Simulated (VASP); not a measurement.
# Sc2Si2O7 (C2/m) in VASP: a series of runs

Sc2Si2O7 is run at these levels: LDA; tasks: single point, relaxation of the atoms.

Program: VASP 6.6.1. These are calculated values, not measurements. Logs are shortened: lines on timing, memory, paths and dates and some standing lists are left out, and cuts for length are marked.

### 1 The cell of the first run

Symmetry: C2/m, No. 12, monoclinic system. Conventional cell: a = 6.503 Å, b = 8.498 Å, c = 4.682 Å, α = 90.00°, β = 102.77°, γ = 90.00°. Sc (site symmetry 2) has 6 O at 2.08 to 2.18 Å within 2.8 Å. Within 2.1 Å of Si (site symmetry m) lie 4 O at 1.61 to 1.64 Å. Within 2.2 Å of O (site symmetry 1) lie 1 Si at 1.64 Å and 2 Sc at 2.08 to 2.18 Å. O (site symmetry 2/m) has 2 Si at 1.61 Å within 2.1 Å. Within 2.2 Å of O (site symmetry m) lie 1 Si at 1.64 Å and 2 Sc at 2.09 Å.

### 2 Single point, LDA

The input, INCAR:

```
  PREC = Accurate
  ENCUT = 520
  EDIFF = 1E-6
  ISMEAR = 0
  SIGMA = 0.02
  LREAL = False
  LASPH = True
  NELM = 80
  ALGO = Normal
  ISIF = 2
  LWAVE = False
  LCHARG = False
  GGA = CA
  NBANDS = 47
```

The input, KPOINTS:

```
Automatic mesh
0
Gamma
  4 4 4
```

The input, POSCAR:

```
Sc2Si2O7
1.0
    3.2515000000     -4.2490000000      0.0000000000
    3.2515000000      4.2490000000      0.0000000000
   -1.0348993554      0.0000000000      4.5661917748
Sc Si O
2 2 7
Direct
    0.6896332453      0.3103667547      0.0000000000
    0.3103667547      0.6896332453      0.0000000000
    0.2244691466      0.2244691466      0.4065700755
    0.7755308534      0.7755308534      0.5934299245
    0.0775851281      0.3931202212      0.2099791512
    0.6068797788      0.9224148719      0.7900208488
    0.9224148719      0.6068797788      0.7900208488
    0.3931202212      0.0775851281      0.2099791512
    0.0000000000      0.0000000000      0.5000000000
    0.3958062090      0.3958062090      0.7204122187
    0.6041937910      0.6041937910      0.2795877813
```

Potentials or basis: VASP PAW LDA potentials, release 64 (Sc_sv, Si, O).

On the command line:

```bash
$ cat potpaw_LDA.64/Sc_sv/POTCAR potpaw_LDA.64/Si/POTCAR potpaw_LDA.64/O/POTCAR > POTCAR
$ mpirun -np 1 vasp_std > vasp.out
```

OUTCAR:

```text
PREC = Accurate
   ENCUT = 520
   EDIFF = 1E-6
   ISMEAR = 0
   LREAL = False
   LASPH = True
   NELM = 80
   ISIF = 2
   GGA = CA

 ion  position               nearest neighbor table
   1  0.690  0.310  0.000-   5 2.08   6 2.08  10 2.09  11 2.09   7 2.18   8 2.18   2 3.22   2 3.41
                             2 3.41
   2  0.310  0.690  0.000-   7 2.08   8 2.08  10 2.09  11 2.09   5 2.18   6 2.18   1 3.22   1 3.41
                             1 3.41
   3  0.224  0.224  0.407-   9 1.61  10 1.64   5 1.64   8 1.64
   4  0.776  0.776  0.593-   9 1.61  11 1.64   6 1.64   7 1.64
   5  0.078  0.393  0.210-   3 1.64   1 2.08   2 2.18
   6  0.607  0.922  0.790-   4 1.64   1 2.08   2 2.18
   7  0.922  0.607  0.790-   4 1.64   2 2.08   1 2.18
   8  0.393  0.078  0.210-   3 1.64   2 2.08   1 2.18
   9  0.000  0.000  0.500-   3 1.61   4 1.61
  10  0.396  0.396  0.720-   3 1.64   2 2.09   1 2.09
  11  0.604  0.604  0.280-   4 1.64   2 2.09   1 2.09

  LATTYP: Found a base centered monoclinic cell.
 ALAT       =     6.5030000000
 B/A-ratio  =     1.3067814855
 C/A-ratio  =     0.7199753960
 COS(beta)  =    -0.2210378803

  Lattice vectors:

 A1 = (   3.2515000000,  -4.2490000000,   0.0000000000)
 A2 = (   3.2515000000,   4.2490000000,   0.0000000000)
 A3 = (  -1.0348993554,   0.0000000000,   4.5661917748)

Analysis of symmetry for initial positions (statically):
=====================================================================
 Subroutine PRICEL returns:
 Original cell was already a primitive cell.

 Routine SETGRP: Setting up the symmetry group for a
 base centered monoclinic supercell.

 Subroutine GETGRP returns: Found  4 space group operations
 (whereof  4 operations were pure point group operations)
 out of a pool of  4 trial point group operations.

The static configuration has the point symmetry C_2h.

Analysis of symmetry for dynamics (positions and initial velocities):
=====================================================================
 Subroutine PRICEL returns:
 Original cell was already a primitive cell.

 Routine SETGRP: Setting up the symmetry group for a
 base centered monoclinic supercell.

 Subroutine GETGRP returns: Found  4 space group operations
 (whereof  4 operations were pure point group operations)
 out of a pool of  4 trial point group operations.

The dynamic configuration has the point symmetry C_2h.

 Subroutine INISYM returns: Found  4 space group operations
 (whereof  4 operations are pure point group operations),
 and found     1 'primitive' translations

----------------------------------------------------------------------------------------

                                     Primitive cell

  volume of cell :     126.1696

  direct lattice vectors                    reciprocal lattice vectors
     3.251500000 -4.249000000  0.000000000     0.153775181 -0.117674747  0.034852201
     3.251500000  4.249000000  0.000000000     0.153775181  0.117674747  0.034852201
    -1.034899355  0.000000000  4.566191775     0.000000000  0.000000000  0.219000876

  length of vectors
     5.350350760  5.350350760  4.682000000     0.196745593  0.196745593  0.219000876

  position of ions in fractional coordinates (direct lattice)
     0.689633245  0.310366755  0.000000000
     0.310366755  0.689633245  0.000000000
     0.224469147  0.224469147  0.406570075
     0.775530853  0.775530853  0.593429925
     0.077585128  0.393120221  0.209979151
     0.606879779  0.922414872  0.790020849
     0.922414872  0.606879779  0.790020849
     0.393120221  0.077585128  0.209979151
     0.000000000  0.000000000  0.500000000
     0.395806209  0.395806209  0.720412219
     0.604193791  0.604193791  0.279587781

  ion indices of the primitive-cell ions
   primitive index   ion index
                 1           1
                 2           2
                 3           3
                 4           4
                 5           5
                 6           6
                 7           7
                 8           8
                 9           9
                10          10
                11          11

----------------------------------------------------------------------------------------

 KPOINTS: Automatic mesh

Automatic generation of k-mesh.
 Grid dimensions read from file:
 generate k-points for:    4    4    4

 Generating k-lattice:

  Cartesian coordinates                     Fractional coordinates (reciprocal lattice)
     0.038443795 -0.029418687  0.008713050     0.250000000  0.000000000  0.000000000
     0.038443795  0.029418687  0.008713050     0.000000000  0.250000000  0.000000000
     0.000000000  0.000000000  0.054750219     0.000000000  0.000000000  0.250000000

  Length of vectors
     0.049186398  0.049186398  0.054750219

  Shift w.r.t. Gamma in fractional coordinates (k-lattice)
     0.000000000  0.000000000  0.000000000

 Subroutine IBZKPT returns following result:
 ===========================================

 Found     24 irreducible k-points:

 Following reciprocal coordinates:
            Coordinates               Weight
  0.000000  0.000000  0.000000      1.000000
  0.250000  0.000000  0.000000      4.000000
  0.500000  0.000000  0.000000      2.000000
  0.250000  0.250000  0.000000      2.000000
  0.500000  0.250000 -0.000000      4.000000
 -0.250000  0.250000  0.000000      2.000000
[... 16 lines left out ...]
 -0.250000  0.250000  0.500000      2.000000
  0.500000  0.500000  0.500000      1.000000
   k-points           NKPTS =     24   k-points in BZ     NKDIM =     24   number of bands    NBANDS=     47
   number of dos      NEDOS =    301   number of ions     NIONS =     11
   total plane-waves  NPLWV =  57600
   dimension x,y,z NGX =    40 NGY =   40 NGZ =   36
   dimension x,y,z NGXF=    80 NGYF=   80 NGZF=   72
   ions per type =               2   2   7
   NGX,Y,Z   is equivalent  to a cutoff of  12.43, 12.43, 12.78 a.u.
   NGXF,Y,Z  is equivalent  to a cutoff of  24.86, 24.86, 25.57 a.u.
 SYSTEM =  unknown system
   PREC   = accura    normal or accurate (medium, high low for compatibility)
   ISTART =      0    job   : 0-new  1-cont  2-samecut
   ICHARG =      2    charge: 1-file 2-atom 10-const
   ISPIN  =      1    spin polarized calculation?
   LNONCOLLINEAR =      F non collinear calculations
   LSORBIT =      F    spin-orbit coupling
   LASPH  =      T    aspherical Exc in radial PAW
   ENCUT  =  520.0 eV  38.22 Ry    6.18 a.u.   9.95  9.95  8.71*2*pi/ulx,y,z
   NELM   =     80;   NELMIN=  2; NELMDL= -5     # of ELM steps
   EDIFF  = 0.1E-05   stopping-criterion for ELM
   LREAL  =      F    real-space projection
   EDIFFG = 0.1E-04   stopping-criterion for IOM
   NSW    =      0    number of steps for IOM
   IBRION =     -1    ionic relax: 0-MD 1-quasi-New 2-CG
   NFREE  =      0    steps in history (QN), initial steepest desc. (CG)
   ISIF   =      2    stress and relaxation
   ISYM   =      2    0-nonsym 1-usesym 2-fastsym
   POTIM  = 0.5000    time-step for ionic-motion
   TEBEG  =    0.0;   TEEND  =   0.0 temperature during run
   PSTRESS=    0.0 pullay stress
   NELECT =      72.0000    total number of electrons
   NUPDOWN=      -1.0000    fix difference up-down
   EMIN   =  10.00;   EMAX   =-10.00  energy-range for DOS
   EFERMI =   0.00;   METHOD = LEGACY
   ISMEAR =     0;   SIGMA  =   0.02  broadening in eV -4-tet -1-fermi 0-gaus
   EFERMI_NEDOS =   21; number of points for ismear=-14 and -15
   IALGO  =     38    algorithm
   IMIX   =      4    mixing-type and parameters
     AMIX     =   0.40;   BMIX     =  1.00
     AMIX_MAG =   1.60;   BMIX_MAG =  1.00
  volume/ion in A,a.u.               =      11.47        77.40
  Fermi-wavevector in a.u.,A,eV,Ry     =   1.357899  2.566057 25.087640  1.843890
  Thomas-Fermi vector in A             =   2.484778
   LORBIT       =      0    0 simple, 1 ext, 2 COOP (PROOUT), +10 PAW based schemes
   GGA     = CA    functional components
   LHFCALC =     F    Hartree Fock is set to
   AEXX    =    0.0000 exact exchange contribution
   IVDW    =     0    specifies the selected vdW correction
   LEPSILON=     F    determine dielectric tensor
   LRPA    =     F    only Hartree local field effects (RPA)
 non-spin polarized calculation
 Gauss-broadening in eV      SIGMA  =   0.02
  energy-cutoff  :      520.00
  volume of cell :      126.17
 maximum number of plane-waves:      3414
   NGX = 19   NGY = 19   NGZ = 17

 number of electron      72.0000001 magnetization

 Free energy of the ion-electron system (eV)
  ---------------------------------------------------
  ext. energy  EPLUGINS =         0.00000000
  ---------------------------------------------------
  free energy    TOTEN  =      -101.41992017 eV

  energy without entropy =     -101.41992017  energy(sigma->0) =     -101.41992017

 E-fermi :   2.5886     XC(G=0): -10.9824

 val. band max:        2.3464449073   @ k =   0.0000   0.0000   0.0000
 cond. band min:       6.6628314718   @ k =   0.5000   0.5000   0.0000
 fundamental gap:      4.3163865645
 Fermi energy:         2.5885678103

 k-point     1 :       0.0000    0.0000    0.0000
  band No.  band energies     occupation
      1     -44.3641      2.00000
      2     -44.3296      2.00000
      3     -23.5626      2.00000
      4     -23.5110      2.00000
      5     -23.4765      2.00000
      6     -23.3546      2.00000
[... 39 lines left out ...]
     46       9.3211      0.00000
     47       9.7619      0.00000

 k-point     2 :       0.2500    0.0000    0.0000
  band No.  band energies     occupation
      1     -44.3604      2.00000
      2     -44.3333      2.00000
      3     -23.5739      2.00000
      4     -23.4831      2.00000
      5     -23.4635      2.00000
      6     -23.3695      2.00000
[... 1092 lines left out ...]
 k-point    24 :       0.5000    0.5000    0.5000
  band No.  band energies     occupation
      1     -44.3472      2.00000
      2     -44.3462      2.00000
      3     -23.5780      2.00000
      4     -23.5369      2.00000
      5     -23.4241      2.00000
      6     -23.4175      2.00000
[... 39 lines left out ...]
     46       9.7340      0.00000
     47      12.1742      0.00000

------------------------ aborting loop because EDIFF is reached ----------------------------------------

  FORCE on cell =-STRESS in cart. coord.  units (eV):
  Direction    XX          YY          ZZ          XY          YZ          ZX
  --------------------------------------------------------------------------------------
  -------------------------------------------------------------------------------------
  Total       -3.8591830     -2.8548371     -2.6816748      0.0000000      0.0000000     -0.0603562
  in kB      -49.0062333    -36.2524429    -34.0535239      0.0000000      0.0000000     -0.7664389
  external PRESSURE =     -39.7707334 kB  Pullay stress =       0.0000000 kB

 VOLUME and BASIS-vectors are now :
 -----------------------------------------------------------------------------
  energy-cutoff  :      520.00
  volume of cell :      126.17
      direct lattice vectors                 reciprocal lattice vectors
     3.251500000 -4.249000000  0.000000000     0.153775181 -0.117674747  0.034852201
     3.251500000  4.249000000  0.000000000     0.153775181  0.117674747  0.034852201
    -1.034899355  0.000000000  4.566191775     0.000000000  0.000000000  0.219000876

 POSITION                                       TOTAL-FORCE (eV/Angst)
 -----------------------------------------------------------------------------------
      3.25150     -1.61150      0.00000         0.000000     -0.028600      0.000000
      3.25150      1.61150      0.00000        -0.000000      0.028600      0.000000
      1.03896      0.00000      1.85648        -0.013239      0.000000      0.011853
      4.42914      0.00000      2.70971         0.013239      0.000000     -0.011853
      1.31319      1.34071      0.95881         0.019495      0.029081     -0.005851
      4.15491      1.34071      3.60739        -0.019495      0.029081      0.005851
      4.15491     -1.34071      3.60739        -0.019495     -0.029081      0.005851
      1.31319     -1.34071      0.95881         0.019495     -0.029081     -0.005851
     -0.51745      0.00000      2.28310         0.000000      0.000000      0.000000
      1.82837      0.00000      3.28954         0.029529      0.000000      0.004984
      3.63973      0.00000      1.27665        -0.029529      0.000000     -0.004984
 -----------------------------------------------------------------------------------
    total drift:                               -0.000000     -0.000000      0.000000

  FREE ENERGIE OF THE ION-ELECTRON SYSTEM (eV)
  ---------------------------------------------------
  free  energy   TOTEN  =      -101.4199201661 eV

  energy  without entropy=     -101.4199201661  energy(sigma->0) =     -101.41992017
```

Run time: 4.5 min. Hardware: 1 thread of Intel Xeon 8259CL, shared host; peak memory 0.26 GiB.

What came out:

```yaml
Free_energy: -101.4199 eV
Pressure: -4.0 GPa
Largest_force: 0.035 eV/Å
Band_gap_on_the_k_mesh: 4.32 eV, indirect (least direct gap 4.49 eV)
```

Forces on the atoms (eV/Å):
```
Sc   0.000 -0.029  0.000
Sc   0.000  0.029  0.000
Si  -0.013  0.000  0.012
Si   0.013  0.000 -0.012
O    0.019  0.029 -0.006
O   -0.019  0.029  0.006
O   -0.019 -0.029  0.006
O    0.019 -0.029 -0.006
O    0.000  0.000  0.000
O    0.030  0.000  0.005
O   -0.030  0.000 -0.005
```

Stress tensor (GPa, compression positive):
```
-4.90  0.00 -0.08
 0.00 -3.63  0.00
-0.08  0.00 -3.41
```

A k mesh can miss the band edges. A hybrid or GW would open this gap; LDA tends to underestimate it.

### 3 Relaxation of the atoms, LDA

The input, INCAR:

```
ALGO = Normal ; EDIFF = 1E-6
EDIFFG = -0.005 ; ENCUT = 520
IBRION = 2 ; ISIF = 2
ISMEAR = 0 ; KPAR = 4
LASPH = True ; LCHARG = False
LREAL = False ; LWAVE = False
NELM = 100 ; NSW = 80
PREC = Accurate ; SIGMA = 0.02
```

The input, KPOINTS:

```
k-points
0
Gamma
  4 4 4
```

The input, POSCAR:

```
Sc2Si2O7
1.0
    3.2515000000     -4.2490000000      0.0000000000
    3.2515000000      4.2490000000      0.0000000000
   -1.0348993554      0.0000000000      4.5661917748
Sc Si O
2 2 7
Direct
    0.6905600000      0.3094400000      0.0000000000
    0.3094400000      0.6905600000      0.0000000000
    0.2237900000      0.2237900000      0.4084400000
    0.7762100000      0.7762100000      0.5915600000
    0.0782000000      0.3934000000      0.2137000000
    0.6066000000      0.9218000000      0.7863000000
    0.9218000000      0.6066000000      0.7863000000
    0.3934000000      0.0782000000      0.2137000000
    0.0000000000      0.0000000000      0.5000000000
    0.3934000000      0.3934000000      0.7208000000
    0.6066000000      0.6066000000      0.2792000000
```

Potentials or basis: VASP PAW LDA potentials, release 64 (Sc_sv, Si, O).

On the command line:

```bash
$ cat potpaw_LDA.64/Sc_sv/POTCAR potpaw_LDA.64/Si/POTCAR potpaw_LDA.64/O/POTCAR > POTCAR
$ mpirun -np 4 vasp_std > vasp.out
```

Run time: 4.4 min. Hardware: 4 MPI ranks of Intel Xeon Platinum 8259CL at 2.50GHz (Skylake/Cascade Lake), shared host; peak memory 0.26 GiB.

Results (log left out):

```
Free energy                  : -101.4202 eV
Energy gained by relaxing    : 1.4 meV/atom
Ionic steps                  : 16
Pressure after relaxing      : -4.1 GPa
Largest force after relaxing : 0.003 eV/Å
Band gap on the k mesh       : 4.32 eV, indirect (least direct gap 4.49 eV)
```

Forces in eV/Å, atoms in the order of the input:
```
Sc   0.000 -0.001  0.000
Sc   0.000  0.001  0.000
Si   0.001  0.000  0.000
Si  -0.001  0.000  0.000
O   -0.001  0.001 -0.003
O    0.001  0.001  0.003
O    0.001 -0.001  0.003
O   -0.001 -0.001 -0.003
O    0.000  0.000  0.000
O   -0.002  0.000  0.001
O    0.002  0.000 -0.001
```

Stress tensor (GPa, compression positive):
```
-4.98  0.00 -0.03
 0.00 -3.85  0.00
-0.03  0.00 -3.46
```

Step by step:
```
step  energy change (eV)  largest force (eV/Å)  pressure (GPa)
   1              0.0000                0.4395           -3.40
   2             -0.0039                0.4931           -4.56
   3             -0.0120                0.2072           -4.06
   4             -0.0131                0.2465           -4.18
   5             -0.0137                0.1044           -4.14
   6             -0.0151                0.0505           -4.16
   7             -0.0153                0.0341           -4.16
   8             -0.0153                0.0354           -4.16
   9             -0.0154                0.0649           -4.17
  10             -0.0154                0.0323           -4.16
  11             -0.0156                0.0215           -4.14
  12             -0.0157                0.0111           -4.11
  13             -0.0157                0.0116           -4.11
  14             -0.0157                0.0103           -4.10
  15             -0.0157                0.0087           -4.10
  16             -0.0157                0.0031           -4.09
```

Final structure:
```
CELL_PARAMETERS angstrom
3.25150 -4.24900 0.00000
3.25150 4.24900 0.00000
-1.03490 0.00000 4.56619
ATOMIC_POSITIONS crystal
Sc 0.68991 0.31009 0.00000
Sc 0.31009 0.68991 0.00000
Si 0.22471 0.22471 0.40690
Si 0.77529 0.77529 0.59310
O 0.07778 0.39369 0.21046
O 0.60631 0.92222 0.78954
O 0.92222 0.60631 0.78954
O 0.39369 0.07778 0.21046
O 0.00000 0.00000 0.50000
O 0.39624 0.39624 0.72057
O 0.60376 0.60376 0.27943
```

Levels at points of the mesh, in eV from the valence-band top:
| k point | band 32 | band 33 | band 34 | band 35 | band 36 | band 37 | band 38 | band 39 | band 40 | band 41 |
| --- | --- | --- | --- | --- | --- | --- | --- | --- | --- | --- |
| (0.00, 0.00, 0.00) | -1.03 | -0.93 | -0.56 | -0.51 | 0.00 | 4.77 | 4.93 | 5.23 | 5.34 | 5.45 |
| (0.50, 0.00, 0.00) | -1.03 | -0.86 | -0.65 | -0.32 | -0.32 | 4.78 | 4.88 | 5.27 | 5.40 | 5.46 |
| (0.50, 0.50, 0.00) | -1.22 | -1.10 | -0.75 | -0.72 | -0.18 | 4.32 | 5.10 | 5.13 | 5.37 | 5.38 |
| (0.00, 0.00, 0.50) | -0.95 | -0.76 | -0.72 | -0.12 | -0.05 | 5.03 | 5.07 | 5.21 | 5.33 | 5.34 |
| (0.50, 0.00, 0.50) | -1.04 | -0.71 | -0.57 | -0.46 | -0.12 | 4.91 | 5.11 | 5.24 | 5.29 | 5.49 |
| (0.50, 0.50, 0.50) | -0.96 | -0.68 | -0.45 | -0.37 | -0.19 | 4.67 | 4.87 | 5.34 | 5.47 | 5.61 |

A k mesh can miss the band edges.
